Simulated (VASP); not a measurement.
## TiSe2 with PBEsol: from relaxation to properties

What structure and properties does PBEsol give TiSe2, and how near are they to the measured ones? The steps: first try, full relaxation (PBEsol), second relaxation, density, ELF and potential (PBEsol), band structure (PBEsol), density of states (PBEsol), zone-centre phonons (PBEsol), optical spectrum (PBEsol), bands along the symmetry lines (PBEsol + SOC), band structure (HSE06) and band structure (TB-mBJ). The start is a cell from a database of measured crystal structures.

Program: VASP 6.6.1. Level of theory: PBEsol, no spin polarisation; plane waves and PAW (Ti_sv, Se), in the first sound run; inputs show where later runs differ. Results are calculated unless marked as measured.

Experimental background.

For TiSe2, 1T high-temperature phase (pristine single crystal, 300 K), “Effect of Cu intercalation and pressure on excitonic interaction in 1T-TiSe2” (2019, arxiv:1902.02046) gives, by synchrotron single-crystal XRD: lattice constant a (a, high-temperature phase) 3.5395 ± 0.0003 Å; lattice constant c (c, high-temperature phase) 6.0082 ± 0.0004 Å.

This is a report of a sequence of runs, with most program output left out.

### 1. The structure

Symmetry: P-3m1, No. 164, trigonal system. The conventional cell has a = 3.536 Å, b = 3.536 Å, c = 6.004 Å, α = 90.00°, β = 90.00°, γ = 120.00°. Nearest to Ti lie 6 Se at 2.55 Å. Se has 3 Ti at 2.55 Å nearest. Farther neighbours and most contacts between anions are not listed.

### 2. First try

This run is made with a changed input; what comes of it follows.

INCAR

```
SYSTEM = TiSe2
PREC = Accurate
ENCUT = 400
EDIFF = 1E-06
NELM = 50
ISMEAR = 0
SIGMA = 0.05
LREAL = .FALSE.
ALGO = Normal
GGA = PS
NBANDS = 18
LASPH = .TRUE.
LORBIT = 11
LWAVE = .FALSE.
LCHARG = .FALSE.
KPAR = 2
IBRION = 2
NSW = 30
ISIF = 3
EDIFFG = -0.01
ISPIN = 2
NUPDOWN = 60
```

POSCAR

```
TiSe2
1.0
    3.5360000000      0.0000000000      0.0000000000
   -1.7680000000      3.0622658278      0.0000000000
    0.0000000000      0.0000000000      6.0040000000
Ti Se
1 2
Direct
    0.0000000000      0.0000000000      0.0000000000
    0.3333333333      0.6666666667      0.2552000000
    0.6666666667      0.3333333333      0.7448000000
```

KPOINTS

```
Automatic mesh
0
Gamma
7 7 4
0 0 0
```

Potentials, in the order of the species: Ti_sv and Se (PBE family, release 64).

Launch:

```bash
$ mpirun -np 2 vasp_std
```

The job ended after 4.6 min (2 MPI ranks of Intel Xeon 6975P-C (Granite Rapids), shared host).

The run was cut off at its time limit.

The fault in the input: moment fixed beyond the electrons at hand (ISPIN = 2 and NUPDOWN = 60). NUPDOWN must fit the electron count.

### 3. Full relaxation (PBEsol)

This step: PBEsol, no spin polarisation; plane waves and PAW (Ti_sv, Se) (VASP 6.6.1).

Properties are meant for the cell that this level of theory prefers, so cell and atoms are relaxed first (ISIF = 3) until forces and stress are small; EDIFFG sets the threshold.

INCAR: that of step 2 with these lines changed.

```diff
@@ -4,3 +4,3 @@
 EDIFF = 1E-06
-NELM = 50
+NELM = 100
 ISMEAR = 0
@@ -17,6 +17,4 @@
 IBRION = 2
-NSW = 30
+NSW = 60
 ISIF = 3
 EDIFFG = -0.01
-ISPIN = 2
-NUPDOWN = 60
```

POSCAR is that of step 2.

KPOINTS is that of step 2.

Launch:

```bash
$ mpirun -np 2 vasp_std
```

It took 38 s on 2 MPI ranks; peak memory 0.32 GiB; 75 s of CPU time.

This run has no spin polarisation, although Ti can carry a moment. The k-mesh is coarse for a metal. The bonds form layers, held to each other by dispersion, which PBEsol lacks, so the spacing between them is unreliable. The PAW data sets were made with PBE, which is usual practice but a small mismatch for other functionals. The run keeps the 12 symmetry operations of its start, so it cannot find a distortion of lower symmetry.

The steps of the relaxation:

```csv
step,energy less that of the first step (eV),largest force (eV/Å),pressure (GPa),volume (Å³)
1,0.0000,0.0559,-2.39,65.01
2,-0.0102,0.4059,1.83,62.01
3,-0.0164,0.2256,0.15,63.12
4,-0.0210,0.1014,-0.01,62.86
5,-0.0215,0.0473,-0.08,62.75
6,-0.0221,0.0427,-0.08,62.64
7,-0.0233,0.0291,-0.06,62.30
8,-0.0241,0.0025,-0.02,61.63
9,-0.0242,0.0044,-0.01,61.76
```

```csv
"conventional cell, symmetrised",before,after,change
a (Å),3.536,3.474,-1.8 %
b (Å),3.536,3.474,-1.8 %
c (Å),6.004,5.909,-1.6 %
volume (Å³/atom),21.67,20.59,-5.0 %
```

The atoms that moved most (Å, as changes of fractional coordinates times the final cell):

```csv
atom,dx,dy,dz,length
Se2,0.000,0.000,0.038,0.038
Se3,0.000,0.000,-0.038,0.038
```

Final coordinates:

```xyz
3
Lattice="3.4740 0.0000 0.0000 -1.7370 3.0085 0.0000 0.0000 0.0000 5.9088" Properties=species:S:1:pos:R:3 pbc="T T T"
Ti    0.0000    0.0000    0.0000
Se    0.0000    2.0057    1.5459
Se    1.7370    1.0028    4.3629
```

This step gave:

| Quantity | Value |
| --- | --- |
| electrons | 24 |
| bands | 18 |
| irreducible k-points | 28 |
| symmetry operations | 12 |
| free energy (TOTEN) | -19.46 eV |
| energy at zero smearing | -19.46 eV |
| Fermi energy | 5.231 eV |
| pressure | -0.01155 GPa |
| metallic | yes |
| SCF cycles over all ionic steps | 82 |

It ends with a largest force of 0.004 eV/Å and a pressure of -0.01 GPa. The volume lies -5.0 % from that of the database's start, which holds the thermal and zero-point expansion of its experiment.

### 4. Second relaxation

A relaxation keeps the plane waves of the cell it began with, so it is repeated from the new cell, on a basis made for it.

INCAR is that of step 3.

POSCAR

```
TiSe2
1.0
    3.4739515096      0.0000000000      0.0000000000
   -1.7369757548      3.0085302589      0.0000000000
    0.0000000000      0.0000000000      5.9088060122
Ti Se
1 2
Direct
    0.0000000000      0.0000000000      0.0000000000
    0.3333333333      0.6666666667      0.2616257203
    0.6666666667      0.3333333333      0.7383742797
```

KPOINTS is that of step 3.

Launch:

```bash
$ mpirun -np 2 vasp_std
```

The job ended after 17 s (2 MPI ranks; peak memory 0.31 GiB).

Little changed from the start: no atom moved by 0.005 Å and no cell edge by 0.1 %.

Numbers from this step:

```
Fermi energy                    : 5.239 eV
pressure                        : 0.01294 GPa
SCF cycles over all ionic steps : 34
```

It ends with a largest force of 0.002 eV/Å and a pressure of 0.01 GPa. The volume moved by only 0.09 %, so the volume is settled.

### 5. Density, ELF and potential (PBEsol)

A single point on the relaxed cell gives a clean self-consistent state, with density, ELF and potential written out.

INCAR: that of step 4 with these lines changed.

```diff
@@ -14,7 +14,5 @@
 LWAVE = .FALSE.
-LCHARG = .FALSE.
-KPAR = 2
-IBRION = 2
-NSW = 60
-ISIF = 3
-EDIFFG = -0.01
+LCHARG = .TRUE.
+ISIF = 2
+LELF = .TRUE.
+LVHAR = .TRUE.
```

POSCAR

```
TiSe2
1.0
    3.4721689686      0.0000000000      0.0000000000
   -1.7360844843      3.0069865331      0.0000000000
    0.0000000000      0.0000000000      5.9093828376
Ti Se
1 2
Direct
    0.0000000000      0.0000000000      0.0000000000
    0.3333333333      0.6666666667      0.2617671070
    0.6666666667      0.3333333333      0.7382328930
```

KPOINTS is that of step 4.

Launch:

```bash
$ mpirun -np 2 vasp_std
```

The job ended after 7.2 s (2 MPI ranks; peak memory 0.25 GiB).

Numbers from this step:

```yaml
scf_cycles: 15
pressure: -0.02004 GPa
```

Valence electrons inside each PAW sphere by angular momentum. Sphere charges, by row:

```csv
atom,s (e),p (e),d (e),tot (e)
Ti1,2.182,6.171,1.875,10.23
Se2,1.475,2.346,0.04,3.861
Se3,1.475,2.346,0.04,3.861
```

Valence density in the ac plane at fractional y = 0.000, with atoms of Ti within 0.2 Å of it. It is the smooth field of the valence electrons, not physical close to the nuclei.

Ten steps, logarithmic in the rise over the least value, from '0' (0 e/Å³) to '9' (14 e/Å³), each cell a mean:
```
98742111112579
77532111112467
54322222222245
22222222222222
11122233222111
11112233322111
00112223222110
00011222221100
00001111111000
00000111110000
00000000000000
00000000000000
00000011100000
00001111111000
00011222211100
00112222221110
01112233322111
11122233322111
22222222222222
44322222222234
76532111122357
98742111112578
99752111112589
```
Columns run along a (3.5 Å), rows up along c (5.9 Å). Atoms in or near the plane, at fractional coordinates: Ti at (0.00, 0.00).

Electrostatic potential energy in the ac plane at fractional y = 0.000, with atoms of Ti within 0.2 Å of it. With pseudopotentials it is smooth inside the atoms' cores, unlike the true potential.

Values in eV, 23 rows by 14 columns, each cell a mean:
```
-59 -59 -49 -27  -7  -2   1   1   0  -2 -11 -33 -52 -59
-54 -49 -36 -17  -4  -1   1   1   0  -1  -6 -22 -39 -51
-35 -29 -19  -7  -2  -1   0   0   0  -1  -3  -9 -21 -31
-10  -8  -4  -2  -1  -1  -2  -2  -2  -1  -1  -3  -5  -9
 -1  -1  -1   0  -1  -2  -3  -4  -3  -2  -1   0  -1  -1
  1   2   2   1  -1  -2  -4  -5  -4  -2   0   1   2   2
  3   3   3   2   0  -2  -3  -4  -3  -1   1   2   3   3
  4   4   4   3   1   0  -2  -2  -1   0   2   3   4   4
  5   4   4   4   3   2   1   0   1   2   3   4   4   4
  5   5   5   4   4   3   3   2   3   3   4   4   5   5
  5   5   5   5   4   4   4   4   4   4   4   5   5   5
  5   5   5   5   4   4   4   4   4   4   4   5   5   5
  5   5   5   4   4   3   3   3   3   3   4   4   5   5
  5   5   4   4   3   2   1   1   1   2   3   4   4   5
  4   4   4   3   2   0  -1  -2  -1   0   2   3   4   4
  4   3   3   2   0  -1  -3  -4  -3  -1   1   3   3   3
  2   2   2   1   0  -2  -4  -5  -4  -2   0   2   2   2
 -1  -1   0   0  -1  -2  -3  -4  -3  -2   0   0   0  -1
 -7  -5  -3  -2  -1  -2  -2  -2  -2  -1  -1  -2  -3  -6
-27 -23 -13  -5  -2  -1  -1  -1  -1  -1  -2  -6 -15 -24
-51 -46 -33 -15  -4  -1   1   1   0  -1  -5 -19 -36 -48
-59 -58 -47 -25  -7  -1   1   1   0  -2 -10 -31 -50 -58
-59 -59 -52 -31  -9  -2   1   1   0  -2 -13 -37 -55 -59
```
Columns run along a (3.5 Å; values clipped at the 3rd and 97th percentile), rows up along c (5.9 Å). Atoms in or near the plane, at fractional coordinates: Ti at (0.00, 0.00).

ELF in the ac plane at fractional y = 0.000, with atoms of Ti within 0.2 Å of it. It is the smooth field of the valence electrons, not physical close to the nuclei.

Ten even steps from '_' (0.01) to '@' (0.96), each cell a mean:
```
@@%%**::....::--::....--**%%
##**==::..--==++==::..::==**
--::::..--++******==::..::::
____..::++########**==::..__
____::==**##%%%%%%##**--..__
__..::++####%%%%%%##**==::..
__..::==**##%%%%%%##**==::..
____..--++##########++--..__
____..::==++******++--::____
______..::----==----..______
____________......__________
____________......__________
________..::::--::::..______
______::==++******++--..____
____..--++########**++--..__
__..::==**##%%%%%%##**==::..
....::++####%%%%%%##**==::..
__..::==**##%%%%%%##**==::__
____..--**##########++::..__
::::....--++**##**++--....::
**++--::..--++++==--..::==++
@@%%++::....----::....--**%%
@@@@**--....::::::__..--##@@
```
Columns run along a (3.5 Å), rows up along c (5.9 Å). Atoms in or near the plane, at fractional coordinates: Ti at (0.00, 0.00).

In this run the pressure is -0.02 GPa, small enough to go on.

### 6. Band structure (PBEsol)

Levels along the symmetry lines show where the bands peak and cross; KPOINTS_OPT computes them in the converged potential.

INCAR

```
SYSTEM = TiSe2
PREC = Accurate
ENCUT = 400
EDIFF = 1E-06
NELM = 100
ISMEAR = 0
SIGMA = 0.05
LREAL = .FALSE.
ALGO = Normal
GGA = PS
NBANDS = 25
LASPH = .TRUE.
LORBIT = 11
LWAVE = .FALSE.
LCHARG = .FALSE.
KPAR = 2
```

POSCAR is that of step 5.

KPOINTS is that of step 5.

KPOINTS_OPT

```
Line mode
16
Line-mode
Reciprocal
  0.00000000   0.00000000   0.00000000 GAMMA
  0.50000000   0.00000000   0.00000000 M

  0.50000000   0.00000000   0.00000000 M
  0.33333333   0.33333333   0.00000000 K

  0.33333333   0.33333333   0.00000000 K
  0.00000000   0.00000000   0.00000000 GAMMA

  0.00000000   0.00000000   0.00000000 GAMMA
  0.00000000   0.00000000   0.50000000 A

  0.00000000   0.00000000   0.50000000 A
  0.50000000   0.00000000   0.50000000 L

  0.50000000   0.00000000   0.50000000 L
  0.33333333   0.33333333   0.50000000 H

  0.33333333   0.33333333   0.50000000 H
  0.00000000   0.00000000   0.50000000 A

  0.50000000   0.00000000   0.50000000 L
  0.50000000   0.00000000   0.00000000 M

  0.33333333   0.33333333   0.00000000 K
  0.33333333   0.33333333   0.50000000 H
```

Launch:

```bash
$ mpirun -np 2 vasp_std
```

Elapsed: 21 s, on 2 MPI ranks; peak memory 0.35 GiB; 40 s of CPU time.

Spin-orbit coupling is off here; it would split degenerate levels.

Numbers from this step:

```
bands    : 25
pressure : -6.28e-4 GPa
```

The electronic bands at the labelled points (eV, zero at the Fermi level; # counts the bands kept):

```csv
point,#3,#4,#5,#6,#7,#8,#9,#10
Γ,-2.25,0.28,0.51,0.51,0.56,0.63,0.63,3.40
0.47 of the way,-2.65,-2.15,-0.88,-0.67,0.30,1.38,1.45,3.32
M,-2.93,-2.90,-2.27,-1.39,0.03,1.50,1.92,3.28
0.47 of the way,-2.97,-2.87,-2.65,-2.25,0.85,1.55,1.83,3.00
K,-4.17,-2.70,-2.70,-2.47,1.24,1.76,1.76,2.67
0.53 of the way,-3.02,-2.29,-1.74,-0.75,0.54,1.56,1.58,2.73
Γ,-2.25,0.28,0.51,0.51,0.56,0.63,0.63,3.40
0.53 of the way,-2.22,-1.42,0.46,0.46,0.51,0.51,1.16,3.64
A,-2.18,-2.18,0.35,0.35,0.49,0.49,1.28,3.82
0.47 of the way,-2.47,-2.18,-1.55,-0.85,0.39,1.57,1.90,2.66
L,-2.86,-2.54,-1.18,-0.87,-0.29,1.50,1.89,3.16
0.53 of the way,-3.01,-2.97,-2.13,-1.66,0.54,1.51,1.68,3.00
H,-3.90,-3.40,-2.14,-2.14,1.25,1.28,1.28,3.64
0.53 of the way,-2.60,-2.00,-1.80,-1.48,0.80,1.20,2.06,2.80
A,-2.18,-2.18,0.35,0.35,0.49,0.49,1.28,3.82
jump to L,-2.86,-2.54,-1.18,-0.87,-0.29,1.50,1.89,3.16
0.53 of the way,-2.98,-2.41,-2.02,-1.14,-0.04,1.50,1.91,3.53
M,-2.93,-2.90,-2.27,-1.39,0.03,1.50,1.92,3.28
jump to K,-4.17,-2.70,-2.70,-2.47,1.24,1.76,1.76,2.67
0.47 of the way,-4.33,-2.80,-2.43,-2.43,1.25,1.50,1.50,3.10
H,-3.90,-3.40,-2.14,-2.14,1.25,1.28,1.28,3.64
```

Of the projections kept (Ti, Se), the largest for each band there; the rest of the weight can lie on other orbitals:

```csv
point,#3,#4,#5,#6,#7,#8,#9,#10
Γ,Ti 0.54,Se 0.97,Ti 0.97,Ti 0.97,Ti 0.91,Se 0.97,Se 0.97,Ti 0.56
M,Se 0.90,Se 0.57,Se 0.51,Se 0.93,Ti 0.81,Ti 1.00,Ti 0.96,Ti 0.83
K,Se 0.70,Se 0.71,Se 0.71,Se 0.88,Ti 0.96,Ti 0.85,Ti 0.85,Ti 0.86
Γ,Ti 0.54,Se 0.97,Ti 0.97,Ti 0.97,Ti 0.91,Se 0.97,Se 0.97,Ti 0.56
A,Ti 0.56,Ti 0.56,Se 0.98,Se 0.98,Ti 0.97,Ti 0.97,Ti 0.80,Ti 0.54
L,Se 0.60,Se 0.55,Se 0.91,Se 0.92,Ti 0.89,Ti 1.00,Ti 0.96,Ti 0.70
```

There is no gap at this level.

### 7. Density of states (PBEsol)

Here the states are counted by energy and projected on the atoms. The mesh is finer than in the run before.

INCAR: that of step 6 with these lines changed.

```diff
@@ -5,3 +5,3 @@
 NELM = 100
-ISMEAR = 0
+ISMEAR = -5
 SIGMA = 0.05
@@ -16 +16,2 @@
 KPAR = 2
+NEDOS = 2001
```

POSCAR is that of step 6.

KPOINTS

```
Automatic mesh
0
Gamma
11 11 6
0 0 0
```

Launch:

```bash
$ mpirun -np 2 vasp_std
```

It took 18 s on 2 MPI ranks; peak memory 0.41 GiB; 36 s of CPU time.

With tetrahedra the forces and stress of a metal are not exact derivatives of the energy.

This step gave:

```
SCF cycles             : 14
irreducible k-points   : 84
Fermi energy           : 5.234 eV
pressure               : 0.2096 GPa
DOS at the Fermi level : 0.8492 states/eV/cell
```

The density of states has structure finer than the step of the table below, so its rows give means over 1 eV, whole bins alone (the curve runs from -12.0 to 4.97 eV). Peaks (eV: height): total -4.6: 4.13, -2.2: 6.08, 1.4: 8.93, 1.8: 6.67; Ti d 0.6: 2.40, 1.4: 6.81, 1.8: 5.21, 3.1: 2.10; Se p -4.6: 1.49, -2.9: 1.56, -2.2: 2.27, 1.4: 0.773; Ti p -4.6: 0.0961, -2.9: 0.088, -2.2: 0.0748, -1.5: 0.0801; Se s -4.6: 0.0526, -4.0: 0.0455, -2.2: 0.0482, 2.7: 0.0673.

States under -12.0 eV and over 5.0 eV are left out. The density of states by energy, zero at the Fermi level; means over each step; values in states/eV/cell:

```csv
energy (eV),total,Ti d,Se p,Ti p,Se s,Ti s
-7,0,0,0,0,0,0
-6,0.0104,5.7e-4,0.00342,2.7e-5,1.2e-4,6.1e-4
-5,1.94,0.133,0.686,0.0291,0.0221,0.0702
-4,1.77,0.155,0.650,0.0367,0.0375,0.0392
-3,2.97,0.509,1.12,0.0606,0.0327,0.0278
-2,3.41,0.689,1.39,0.0632,0.0371,0.0165
-1,1.62,0.251,0.724,0.0425,0.0156,0.00418
0,1.13,0.599,0.202,0.00796,0.00868,0.00563
1,2.86,1.93,0.342,0.0132,0.0140,0.00798
2,2.32,1.76,0.219,0.00844,0.00793,0.0156
3,2.85,1.63,0.512,0.0104,0.0472,0.00960
4,1.14,0.678,0.233,0.00429,0.0179,0.00403
```

The finer mesh and the other smearing move the Fermi level by -0.00 eV from the 7×7×4 run, a small shift, which tests the Fermi level alone. Of the states within 0.3 eV of the Fermi level, the largest shares in the PAW spheres are Ti d 51 % and Se p 19 %. The rest lies in smaller channels or between the spheres.

### 8. Zone-centre phonons (PBEsol)

Zone-centre modes test whether the atoms sit at a minimum within this cell. IBRION = 8 takes the force constants from linear response, which needs tightly converged orbitals.

INCAR

```
SYSTEM = TiSe2
PREC = Accurate
ENCUT = 400
EDIFF = 1E-08
NELM = 100
ISMEAR = 1
SIGMA = 0.2
LREAL = .FALSE.
ALGO = Normal
GGA = PS
NBANDS = 18
LASPH = .TRUE.
LORBIT = 11
LWAVE = .FALSE.
LCHARG = .FALSE.
KPAR = 2
IBRION = 8
ISIF = 2
```

POSCAR is that of step 7.

KPOINTS

```
Automatic mesh
0
Gamma
13 13 7
0 0 0
```

Launch:

```bash
$ mpirun -np 2 vasp_std
```

Wall time 7.1 min (2 MPI ranks); peak memory 1.9 GiB; 14 min of CPU time.

Energies printed during the response cycles are not total energies of the cell.

This step gave:

```
bands                     : 18
irreducible k-points      : 126
pressure of the cell      : 0.1287 GPa
largest force of the cell : 0.02101 eV/Å
Fermi energy              : 5.207 eV
```

Modes at Γ, with each element's share of the kinetic energy:

```csv
mode,frequency (cm⁻¹),symmetry,Ti %,Se %
1,-0.2,acoustic,23,77
2,0.0,acoustic,23,77
3,0.0,acoustic,23,77
4,140.3,Eg,0,100
5,140.3,Eg,0,100
6,165.9,Eu,77,23
7,165.9,Eu,77,23
8,200.1,A1g,0,100
9,311.8,A2u,77,23
```

Displacements in mode 5 (140.3 cm⁻¹), the largest set to 1:
```
Ti1  0.00  0.00  0.00
Se2  0.00 -1.00  0.00
Se3  0.00  1.00  0.00
```

Displacements in mode 9 (311.8 cm⁻¹), the largest set to 1:
```
Ti1  0.00  0.00 -1.00
Se2  0.00  0.00  0.30
Se3  0.00  0.00  0.30
```

The three acoustic modes lie within 0.2 cm⁻¹ of zero, and all others are real. By the characters of their eigenvectors the optical modes sort into (cm⁻¹) Raman active: Eg 140, A1g 200; infrared active: Eu 166, A2u 312. With a centre of inversion no mode is active in both.

### 9. Optical spectrum (PBEsol)

LOPTICS sums transitions from filled to empty bands. NBANDS is raised for it.

INCAR

```
SYSTEM = TiSe2
PREC = Accurate
ENCUT = 400
EDIFF = 1E-06
NELM = 100
ISMEAR = 0
SIGMA = 0.05
LREAL = .FALSE.
ALGO = Normal
GGA = PS
NBANDS = 36
LASPH = .TRUE.
LORBIT = 11
LWAVE = .FALSE.
LCHARG = .FALSE.
KPAR = 2
LOPTICS = .TRUE.
NEDOS = 1500
CSHIFT = 0.1
```

POSCAR is that of step 8.

KPOINTS

```
Automatic mesh
0
Gamma
11 11 6
0 0 0
```

Launch:

```bash
$ mpirun -np 2 vasp_std
```

Elapsed: 25 s, on 2 MPI ranks; peak memory 0.64 GiB.

These are independent-particle spectra without excitons or local fields, and fine structure depends on the mesh and on CSHIFT. The intraband (Drude) part is not in this spectrum.

This step gave:

| Quantity | Value |
| --- | --- |
| SCF cycles | 15 |
| bands | 36 |
| irreducible k-points | 84 |
| Fermi energy | 5.201 eV |
| pressure | 0.1256 GPa |

The imaginary dielectric function has structure finer than the step of the table below, so its rows give means over 1 eV, whole bins alone (the curve runs from 0 to 24.9 eV). Peaks (eV: height): xx 0.9: 40.8; zz 0.7: 8.33, 1.4: 12.7, 2.2: 8.34, 3.6: 15.4, 8.3: 7.41.

The imaginary dielectric function by photon energy; means over each step:

```csv
photon energy (eV),xx,zz
1,31.5,8.29
2,10.8,7.26
3,9.37,9.50
4,10.2,13.4
5,7.73,8.71
6,4.49,5.99
7,2.62,4.23
8,4.16,5.84
9,5.47,5.46
10,4.26,3.76
11,3.37,3.35
12,2.62,2.55
13,1.78,1.97
14,1.76,1.39
15,1.14,0.949
16,0.733,0.611
17,0.524,0.531
18,0.382,0.421
19,0.297,0.326
20,0.245,0.249
21,0.192,0.185
22,0.176,0.174
23,0.169,0.143
24,0.111,0.123
```

The real dielectric function by photon energy:

```csv
photon energy (eV),xx,zz
0,38.2,18.3
1,16.3,15.1
2,2.35,11.2
3,4.37,11.2
4,2.20,4.00
5,-1.21,0.418
6,-1.00,-0.136
7,0.818,1.13
8,2.88,2.31
9,0.267,-1.56
10,-1.44,-1.26
11,-0.760,-1.51
12,-1.49,-1.53
13,-1.04,-1.35
14,-1.16,-1.39
15,-0.956,-0.963
16,-0.802,-0.739
17,-0.564,-0.484
18,-0.325,-0.325
19,-0.152,-0.175
20,0.0354,-0.0366
21,0.106,0.0976
22,0.226,0.209
23,0.266,0.280
24,0.364,0.363
```

(Part 1 of 2 ends here.)

[Lines on the potential files, build, host, timing and source positions are cut from VASP's logs without a mark.]

[Logs are printed without paths, hosts, clocks, repeated set-up lines and the standing remarks that a program may print on its own settings, such as how far it seeks lower states.]

[Hosts, paths, dates, database ids (printed as entryN), source tags and the programs' standing remarks are cut or masked in the printed files.]

[A measured line is paired with the nearest computed mode of its activity, which favours agreement.]

[In band tables of VASP the shares of atoms and orbitals are scaled to a sum of 1 inside the atoms' spheres.]
